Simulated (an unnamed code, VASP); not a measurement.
# Cross-check of SiO2 (Stishovite) between VASP and the unnamed code, part 2 of 2

Aim: how closely do two programs agree when they are given the same cell, functional and k mesh? The cell is taken from a series of runs on this material, whose earlier steps may have relaxed, scaled, displaced or heated it; both programs get it as it stands.

VASP 6.6.1 and the unnamed code.

So far: The structure; the unnamed code: zone-centre phonons, PBE with D3(BJ).

## 3. VASP: zone-centre phonons, PBE with D3(BJ)

Level of this step: PBE with D3(BJ); plane waves and PAW (Si, O) (VASP).

The same cell, functional and mesh now go to VASP, with its own data sets.

Lines of VASP's logs that name or quote its potential files are left out.

The input, INCAR:

```
SYSTEM = SiO2
PREC = Accurate
ENCUT = 600
EDIFF = 1E-08
NELM = 120
ISMEAR = 0
SIGMA = 0.01
LREAL = .FALSE.
ALGO = Normal
GGA = PE
IVDW = 12
NBANDS = 22
LORBIT = 11
LWAVE = .FALSE.
LCHARG = .FALSE.
ISIF = 2
IBRION = 6
NFREE = 2
POTIM = 0.015
NSW = 1
LASPH = .TRUE.
GGA_COMPAT = .FALSE.
EFERMI = MIDGAP
KPAR = 2
```

The input, POSCAR:

```
SiO2
1.0
    4.2040570020      0.0000000000      0.0000000000
    0.0000000000      4.2040570020      0.0000000000
    0.0000000000      0.0000000000      2.6818878435
Si O
2 4
Direct
    0.0000000000      1.0000000000      0.0000000000
    0.5000000000      0.5000000000      0.5000000000
    0.3061414247      0.3061414247      0.0000000000
    0.1938585753      0.8061414247      0.5000000000
    0.6938585753      0.6938585753      0.0000000000
    0.8061414247      0.1938585753      0.5000000000
```

The input, KPOINTS:

```
Automatic mesh
0
Gamma
6 6 8
0 0 0
```

The projector-augmented-wave data sets are Si and O (PBE family, release 64).

The run is started by

```sh
$ mpirun -np 2 vasp_std
```

Numbers of over 12 decimals in the logs are rounded to 6 here.

Log:

```text
[banner, memory and clock lines left out]
running    2 mpi-ranks, on    1 nodes
 distrk:  each k-point on    1 cores,    2 groups
 distr:  one band on    1 cores,    1 groups

 POSCAR found type information on POSCAR SiO
 POSCAR found :  2 types and       6 ions
 LDA part: xc-table for (Slater+PW92), standard interpolation
 POSCAR, INCAR and KPOINTS ok, starting setup
 FFT: planning ... GRIDC
 FFT: planning ... GRID_SOFT
 FFT: planning ... GRID
 WAVECAR not read
 entering main loop
       N       E                     dE             d eps       ncg     rms          rms(c)
DAV:   1     0.171912456108E+03    0.17191E+03   -0.19599E+04  2200   0.158E+03
DAV:   2    -0.430053020814E+02   -0.21492E+03   -0.20530E+03  2896   0.322E+02
DAV:   3    -0.508593624895E+02   -0.78541E+01   -0.78266E+01  2794   0.625E+01
DAV:   4    -0.509149802646E+02   -0.55618E-01   -0.55595E-01  2734   0.604E+00
DAV:   5    -0.509155037231E+02   -0.52346E-03   -0.52339E-03  2734   0.569E-01    0.173E+01
DAV:   6    -0.462703607469E+02    0.46451E+01   -0.16398E+01  2584   0.277E+01    0.780E+00
DAV:   7    -0.462957914138E+02   -0.25431E-01   -0.56024E-01  2662   0.496E+00    0.292E+00
DAV:   8    -0.463095017737E+02   -0.13710E-01   -0.20062E-02  2578   0.137E+00    0.109E+00
DAV:   9    -0.463160233727E+02   -0.65216E-02   -0.84639E-03  2674   0.908E-01    0.268E-01
DAV:  10    -0.463162495200E+02   -0.22615E-03   -0.68492E-04  2680   0.203E-01    0.476E-02
DAV:  11    -0.463162118329E+02    0.37687E-04   -0.15624E-04  2692   0.913E-02    0.670E-03
DAV:  12    -0.463162130100E+02   -0.11771E-05   -0.81975E-06  2632   0.209E-02    0.459E-03
DAV:  13    -0.463162129095E+02    0.10046E-06   -0.13332E-06  2710   0.858E-03    0.342E-03
DAV:  14    -0.463162129303E+02   -0.20724E-07   -0.34669E-08  2586   0.145E-03    0.912E-04
DAV:  15    -0.463162129355E+02   -0.52737E-08   -0.53637E-09  1742   0.610E-04
   1 F= -.47732528E+02 E0= -.47732528E+02  d E =0.000000E+00
[... from here on, the cycles between the ionic steps are left out ...]
   2 F= -.47729098E+02 E0= -.47729098E+02  d E =0.000000E+00
   3 F= -.47729098E+02 E0= -.47729098E+02  d E =0.000000E+00
   4 F= -.47729981E+02 E0= -.47729981E+02  d E =0.000000E+00
   5 F= -.47729981E+02 E0= -.47729981E+02  d E =0.000000E+00
   6 F= -.47729910E+02 E0= -.47729910E+02  d E =0.000000E+00
   7 F= -.47730268E+02 E0= -.47730268E+02  d E =0.000000E+00
   8 F= -.47730338E+02 E0= -.47730338E+02  d E =0.000000E+00
 Finite differences progress:
  Degree of freedom:   4/  4
  Displacement:        1/  2
  Total:               7/  8
 bond charge predicted
       N       E                     dE             d eps       ncg     rms          rms(c)
DAV:   1    -0.463125810178E+02    0.14411E-02   -0.37850E+00  3928   0.146E+01    0.406E-01
DAV:   2    -0.463148807422E+02   -0.22997E-02   -0.41773E-02  4966   0.156E+00    0.182E-01
DAV:   3    -0.463140251648E+02    0.85558E-03   -0.14329E-03  4684   0.362E-01    0.570E-02
DAV:   4    -0.463140207133E+02    0.44515E-05   -0.46458E-04  4954   0.164E-01    0.251E-02
DAV:   5    -0.463140218411E+02   -0.11278E-05   -0.25458E-05  4690   0.396E-02    0.110E-02
DAV:   6    -0.463140222074E+02   -0.36625E-06   -0.15618E-06  4966   0.103E-02    0.215E-03
DAV:   7    -0.463140221567E+02    0.50641E-07   -0.16532E-07  4762   0.375E-03    0.101E-03
DAV:   8    -0.463140221637E+02   -0.69767E-08   -0.28009E-08  4608   0.152E-03
   9 F= -.47730338E+02 E0= -.47730338E+02  d E =0.000000E+00
 Finite differences progress:
  Degree of freedom:   4/  4
  Displacement:        2/  2
  Total:               8/  8
```

Hardware: 2 MPI ranks of Intel Xeon Platinum 8488C (Sapphire Rapids), shared host.

OUTCAR, selected parts (step 3):

```text
ion  position               nearest neighbor table
   1  0.000  0.000  0.000-   4 1.77   6 1.77   4 1.77   6 1.77   5 1.82   3 1.82
   2  0.500  0.500  0.500-   3 1.77   5 1.77   3 1.77   5 1.77   4 1.82   6 1.82
   3  0.306  0.306  0.000-   2 1.77   2 1.77   1 1.82
   4  0.194  0.806  0.500-   1 1.77   1 1.77   2 1.82
   5  0.694  0.694  0.000-   2 1.77   2 1.77   1 1.82
   6  0.806  0.194  0.500-   1 1.77   1 1.77   2 1.82

  LATTYP: Found a simple tetragonal cell.
 ALAT       =     4.2040570020
 C/A-ratio  =     0.6379285158

 Subroutine GETGRP returns: Found 16 space group operations
 (whereof  8 operations were pure point group operations)

The static configuration has the point symmetry D_2h.
 The point group associated with its full space group is D_4h.

 Found     50 irreducible k-points:

   k-points           NKPTS =     50   k-points in BZ     NKDIM =     50   number of bands    NBANDS=     22

   dimension x,y,z NGX =    36 NGY =   36 NGZ =   24
   dimension x,y,z NGXF=    72 NGYF=   72 NGZF=   48

   ENCUT  =  600.0 eV  44.10 Ry    6.64 a.u.   8.40  8.40  5.36*2*pi/ulx,y,z

   NELECT =      32.0000    total number of electrons

 k-points in reciprocal lattice and weights: Automatic mesh
   0.00000000  0.00000000  0.00000000       0.003
   0.16666667  0.00000000  0.00000000       0.014
   0.33333333  0.00000000  0.00000000       0.014
   0.50000000  0.00000000  0.00000000       0.007
   0.16666667  0.16666667  0.00000000       0.014
   0.33333333  0.16666667  0.00000000       0.028
   0.50000000  0.16666667  0.00000000       0.014
   0.33333333  0.33333333  0.00000000       0.014
   0.50000000  0.33333333  0.00000000       0.014
[...]
0.50000000  0.33333333  0.50000000       0.014
   0.50000000  0.50000000  0.50000000       0.003

 Edisp (eV)   -1.41632

 average (electrostatic) potential at core
       1 -81.4826       2 -81.4822       3 -66.9696       4 -66.9697       5 -66.9698
       6 -66.9697

 E-fermi :  10.6432

 k-point     1 :       0.0000    0.0000    0.0000
  band No.  band energies     occupation
    ...
     12       4.9067      2.00000
     13       5.4900      2.00000
     14       7.1278      2.00000
     15       7.1282      2.00000
     16       7.9954      2.00000
     17      13.2910      0.00000
     18      14.6360      0.00000
     19      16.3604      0.00000
     20      16.3616      0.00000
     21      19.0860      0.00000
    ...

 k-point     2 :       0.1667    0.0000    0.0000
  band No.  band energies     occupation
    ...
     12       4.9677      2.00000
     13       5.5394      2.00000
     14       6.5410      2.00000
     15       7.0801      2.00000
     16       7.7819      2.00000
     17      13.7411      0.00000
     18      14.8694      0.00000
     19      16.4312      0.00000
     20      16.4380      0.00000
     21      19.5045      0.00000
    ...

 k-point     3 :       0.3333    0.0000    0.0000
  band No.  band energies     occupation
    ...
     12       5.1313      2.00000
     13       5.2674      2.00000
[...]
1.28704      1.28704     -0.01500        -0.017243     -0.017243      0.292408
      0.81499      3.38906      1.34094         0.012022     -0.012060     -0.062378
      2.91702      2.91702      0.00000         0.012106      0.012106      0.003415
      3.38906      0.81499      1.34094        -0.012060      0.012022     -0.062378
 -----------------------------------------------------------------------------------
    total drift:                               -0.000056     -0.000056     -0.000207

  FREE ENERGIE OF THE ION-ELECTRON SYSTEM (eV)
  ---------------------------------------------------
  free  energy   TOTEN  =       -47.7303375293 eV

  energy  without entropy=      -47.7303375293  energy(sigma->0) =      -47.73033753

 Eigenvectors and eigenvalues of the dynamical matrix
 ----------------------------------------------------

   1 f  =   27.790244 THz   174.611256 2PiTHz  926.982775 cm-1   114.931165 meV
             X         Y         Z           dx          dy          dz
      0.000000  0.000000  0.000000     0.000000    0.000000    0.000000
      2.102029  2.102029  1.340944    -0.000000   -0.000000   -0.000000
      1.287036  1.287036  0.000000    -0.353553   -0.353553    0.000000
      0.814993  3.389065  1.340944    -0.353553    0.353553    0.000000
      2.917021  2.917021  0.000000     0.353553    0.353553    0.000000
      3.389065  0.814993  1.340944     0.353553   -0.353553   -0.000000

   2 f  =   24.269123 THz   152.487397 2PiTHz  809.530805 cm-1   100.368983 meV
             X         Y         Z           dx          dy          dz
      0.000000  0.000000  0.000000     0.313134   -0.024599   -0.000000
      2.102029  2.102029  1.340944    -0.491074   -0.379086   -0.000000
      1.287036  1.287036  0.000000     0.359331    0.266117    0.000000
      0.814993  3.389065  1.340944    -0.241459    0.001295    0.000000
      2.917021  2.917021  0.000000     0.359331    0.266117   -0.000000
      3.389065  0.814993  1.340944    -0.241459    0.001295   -0.000000

   3 f  =   24.269123 THz   152.487397 2PiTHz  809.530805 cm-1   100.368983 meV
             X         Y         Z           dx          dy          dz
      0.000000  0.000000  0.000000    -0.379086    0.491074    0.000000
      2.102029  2.102029  1.340944    -0.024599   -0.313134   -0.000000
      1.287036  1.287036  0.000000     0.001295    0.241459    0.000000
      0.814993  3.389065  1.340944     0.266117   -0.359331   -0.000000
      2.917021  2.917021  0.000000     0.001295    0.241459    0.000000
      3.389065  0.814993  1.340944     0.266117   -0.359331   -0.000000

   4 f  =   22.274081 THz   139.952181 2PiTHz  742.983382 cm-1    92.118157 meV
             X         Y         Z           dx          dy          dz
      0.000000  0.000000  0.000000    -0.000000    0.000000   -0.303743
      2.102029  2.102029  1.340944    -0.000000   -0.000000    0.303743
      1.287036  1.287036  0.000000    -0.000000   -0.000000   -0.451520
      0.814993  3.389065  1.340944     0.000000   -0.000000    0.451520
      2.917021  2.917021  0.000000     0.000000    0.000000   -0.451520
      3.389065  0.814993  1.340944    -0.000000    0.000000    0.451520

   5 f  =   22.075332 THz   138.703401 2PiTHz  736.353808 cm-1    91.296196 meV
             X         Y         Z           dx          dy          dz
      0.000000  0.000000  0.000000    -0.000000    0.000000   -0.000000
      2.102029  2.102029  1.340944    -0.000000   -0.000000    0.000000
      1.287036  1.287036  0.000000     0.353553    0.353553   -0.000000
      0.814993  3.389065  1.340944    -0.353553    0.353553    0.000000
      2.917021  2.917021  0.000000    -0.353553   -0.353553   -0.000000
      3.389065  0.814993  1.340944     0.353553   -0.353553    0.000000

   6 f  =   19.307792 THz   121.314437 2PiTHz  644.038628 cm-1    79.850577 meV
             X         Y         Z           dx          dy          dz
      0.000000  0.000000  0.000000    -0.000000   -0.000000   -0.516129
      2.102029  2.102029  1.340944     0.000000    0.000000   -0.516129
      1.287036  1.287036  0.000000     0.000000    0.000000    0.341768
      0.814993  3.389065  1.340944     0.000000    0.000000    0.341768
      2.917021  2.917021  0.000000    -0.000000    0.000000    0.341768
      3.389065  0.814993  1.340944    -0.000000   -0.000000    0.341768

   7 f  =   17.535361 THz   110.177921 2PiTHz  584.916673 cm-1    72.520392 meV
             X         Y         Z           dx          dy          dz
      0.000000  0.000000  0.000000     0.000000    0.000000   -0.000000
      2.102029  2.102029  1.340944     0.000000   -0.000000   -0.000000
      1.287036  1.287036  0.000000    -0.353553    0.353553   -0.000000
      0.814993  3.389065  1.340944    -0.353553   -0.353553   -0.000000
      2.917021  2.917021  0.000000     0.353553   -0.353553    0.000000
      3.389065  0.814993  1.340944     0.353553    0.353553    0.000000

   8 f  =   17.152487 THz   107.772255 2PiTHz  572.145386 cm-1    70.936955 meV
             X         Y         Z           dx          dy          dz
      0.000000  0.000000  0.000000     0.000000    0.000000   -0.000000
      2.102029  2.102029  1.340944    -0.000000   -0.000000    0.000000
      1.287036  1.287036  0.000000     0.000000   -0.000000   -0.009655
      0.814993  3.389065  1.340944     0.000000    0.000000   -0.707041
      2.917021  2.917021  0.000000    -0.000000    0.000000    0.009655
      3.389065  0.814993  1.340944    -0.000000   -0.000000    0.707041

   9 f  =   17.152487 THz   107.772255 2PiTHz  572.145386 cm-1    70.936955 meV
             X         Y         Z           dx          dy          dz
      0.000000  0.000000  0.000000     0.000000   -0.000000    0.000000
      2.102029  2.102029  1.340944    -0.000000    0.000000    0.000000
      1.287036  1.287036  0.000000    -0.000000    0.000000    0.707041
      0.814993  3.389065  1.340944    -0.000000   -0.000000   -0.009655
      2.917021  2.917021  0.000000     0.000000   -0.000000   -0.707041
      3.389065  0.814993  1.340944     0.000000    0.000000    0.009655

  10 f  =   16.792931 THz   105.513098 2PiTHz  560.151886 cm-1    69.449951 meV
             X         Y         Z           dx          dy          dz
      0.000000  0.000000  0.000000     0.502302    0.237844   -0.000000
      2.102029  2.102029  1.340944    -0.473508   -0.168738    0.000000
      1.287036  1.287036  0.000000    -0.314291   -0.149880   -0.000000
      0.814993  3.389065  1.340944     0.295205    0.104073    0.000000
      2.917021  2.917021  0.000000    -0.314291   -0.149880    0.000000
      3.389065  0.814993  1.340944     0.295205    0.104073   -0.000000

  11 f  =   16.792931 THz   105.513098 2PiTHz  560.151886 cm-1    69.449951 meV
             X         Y         Z           dx          dy          dz
      0.000000  0.000000  0.000000     0.168738   -0.473508    0.000000
      2.102029  2.102029  1.340944    -0.237844    0.502302   -0.000000
      1.287036  1.287036  0.000000    -0.104073    0.295205   -0.000000
      0.814993  3.389065  1.340944     0.149880   -0.314291   -0.000000
      2.917021  2.917021  0.000000    -0.104073    0.295205    0.000000
      3.389065  0.814993  1.340944     0.149880   -0.314291    0.000000

  12 f  =   13.420938 THz    84.326242 2PiTHz  447.674315 cm-1    55.504516 meV
             X         Y         Z           dx          dy          dz
      0.000000  0.000000  0.000000     0.228470   -0.194172    0.000000
      2.102029  2.102029  1.340944     0.453878   -0.437617   -0.000000
      1.287036  1.287036  0.000000    -0.349915    0.343077    0.000000
      0.814993  3.389065  1.340944    -0.102197    0.075536   -0.000000
      2.917021  2.917021  0.000000    -0.349915    0.343077   -0.000000
      3.389065  0.814993  1.340944    -0.102197    0.075536    0.000000

  13 f  =   13.420938 THz    84.326242 2PiTHz  447.674315 cm-1    55.504516 meV
             X         Y         Z           dx          dy          dz
      0.000000  0.000000  0.000000     0.437617    0.453878    0.000000
      2.102029  2.102029  1.340944     0.194172    0.228470   -0.000000
      1.287036  1.287036  0.000000    -0.075536   -0.102197   -0.000000
      0.814993  3.389065  1.340944    -0.343077   -0.349915    0.000000
      2.917021  2.917021  0.000000    -0.075536   -0.102197    0.000000
      3.389065  0.814993  1.340944    -0.343077   -0.349915    0.000000
    [... 42 further lines ...]
      0.814993  3.389065  1.340944    -0.000000   -0.000000   -0.364958
      2.917021  2.917021  0.000000    -0.000000   -0.000000   -0.364958
      3.389065  0.814993  1.340944    -0.000000   -0.000000   -0.364958

 ELASTIC MODULI CONTR FROM IONIC RELAXATION (kBar)
 Direction    XX          YY          ZZ          XY          YZ          ZX
 --------------------------------------------------------------------------------
 XX        -954.9113    155.1240    -22.8835     -0.0000      0.0000     -0.0000
 YY         155.1240   -954.9113    -22.8835      0.0000     -0.0000      0.0000
 ZZ         -22.8835    -22.8835     -1.3095     -0.0000     -0.0000     -0.0000
 XY          -0.0000     -0.0000     -0.0000    -21.4800     -0.0000      0.0000
 YZ           0.0000     -0.0000     -0.0000     -0.0000    -52.0107     -0.0000
 ZX          -0.0000      0.0000     -0.0000      0.0000     -0.0000    -52.0107
 --------------------------------------------------------------------------------

 total charge
# of ion       s       p       d       tot
------------------------------------------
    1        0.586   0.861   0.000   1.446
    2        0.586   0.861   0.000   1.446
    3        1.546   3.682   0.000   5.228
    4        1.546   3.682   0.000   5.228
    5        1.546   3.682   0.000   5.228
    6        1.546   3.682   0.000   5.228
--------------------------------------------------
tot          7.355  16.448   0.000  23.803
```

CONTCAR:

```
SiO2
   1.00000000000000
     4.2040570019999999    0.0000000000000000    0.0000000000000000
     0.0000000000000000    4.2040570019999999    0.0000000000000000
     0.0000000000000000    0.0000000000000000    2.6818878435000002
  Si              O
     2     4
Direct
     0.0000000000000000    0.0000000000000000    0.0000000000000000
     0.5000000000000000    0.5000000000000000    0.5000000000000000
     0.3061414247000016    0.3061414247000016   -0.0055930750558249
     0.1938585752999984    0.8061414247000016    0.5000000000000000
     0.6938585752999984    0.6938585752999984    0.0000000000000000
     0.8061414247000016    0.1938585752999984    0.5000000000000000
```

Levels, forces or a CONTCAR printed for this step are those of its last displaced cell, not of the structure at rest.

## 4. Side by side

Known differences besides the potentials themselves: fixed occupations in the unnamed code, narrow Gaussian smearing in VASP; VASP's run holds the zone centre alone; the cutoff is 420 eV in the unnamed code and 600 eV in VASP; the unnamed code takes the dispersion share of the force constants at frozen C6 weights, VASP differentiates the full forces; VASP uses finite displacements, the unnamed code perturbation theory. Total energies have different zeros and are not compared.

Both answers:

| quantity | unnamed code | VASP | difference |
| --- | --- | --- | --- |
| optical mode 1 (cm⁻¹) | 216.6 | 218.3 | -0.76 % |
| optical mode 2 (cm⁻¹) | 374.4 | 376.9 | -0.66 % |
| optical mode 3 to 4 (cm⁻¹) | 444.5 | 447.7 | -0.71 % |
| optical mode 5 to 6 (cm⁻¹) | 558.5 | 560.2 | -0.29 % |
| optical mode 7 to 8 (cm⁻¹) | 569.4 | 572.1 | -0.49 % |
| optical mode 9 (cm⁻¹) | 582.2 | 584.9 | -0.46 % |
| optical mode 10 (cm⁻¹) | 639.4 | 644.0 | -0.72 % |
| optical mode 11 (cm⁻¹) | 734.6 | 736.4 | -0.23 % |
| optical mode 12 (cm⁻¹) | 738.5 | 743.0 | -0.61 % |
| optical mode 13 to 14 (cm⁻¹) | 808.3 | 809.5 | -0.15 % |
| optical mode 15 (cm⁻¹) | 926.9 | 927.0 | -0.01 % |

Modes are paired by rising frequency, not by their patterns, so a pair may set unlike modes beside each other; they are those without the splitting of longitudinal modes.

## 5. Summary of results

```
r.m.s. difference of the optical zone-centre modes, each program's sorted by frequency (zone-centre phonons, PBE with D3(BJ)) : 2.7 cm⁻¹
difference in optical mode 1 (zone-centre phonons, PBE with D3(BJ))                                                           : -0.8 %
```

**Reading.** The r.m.s. difference of the optical zone-centre modes, each program's sorted by frequency is 2.7 cm⁻¹ (zone-centre phonons, PBE with D3(BJ)). Among the rows given in per cent, the largest difference of the zone-centre phonons, PBE with D3(BJ) pair is in optical mode 1, -0.8 %. How closely two codes agree says nothing of how well the functional describes the real material.

[Lines on the potential files, build, host, timing and source positions are cut from VASP's logs without a mark.]

[Logs are printed without paths, hosts, clocks, repeated set-up lines and the standing remarks that a program may print on its own settings, such as how far it seeks lower states.]

[Hosts, paths, dates, database ids (printed as entryN), source tags and the programs' standing remarks are cut or masked in the printed files.]

[VASP runs that did not converge can be left out without a line of their own.]
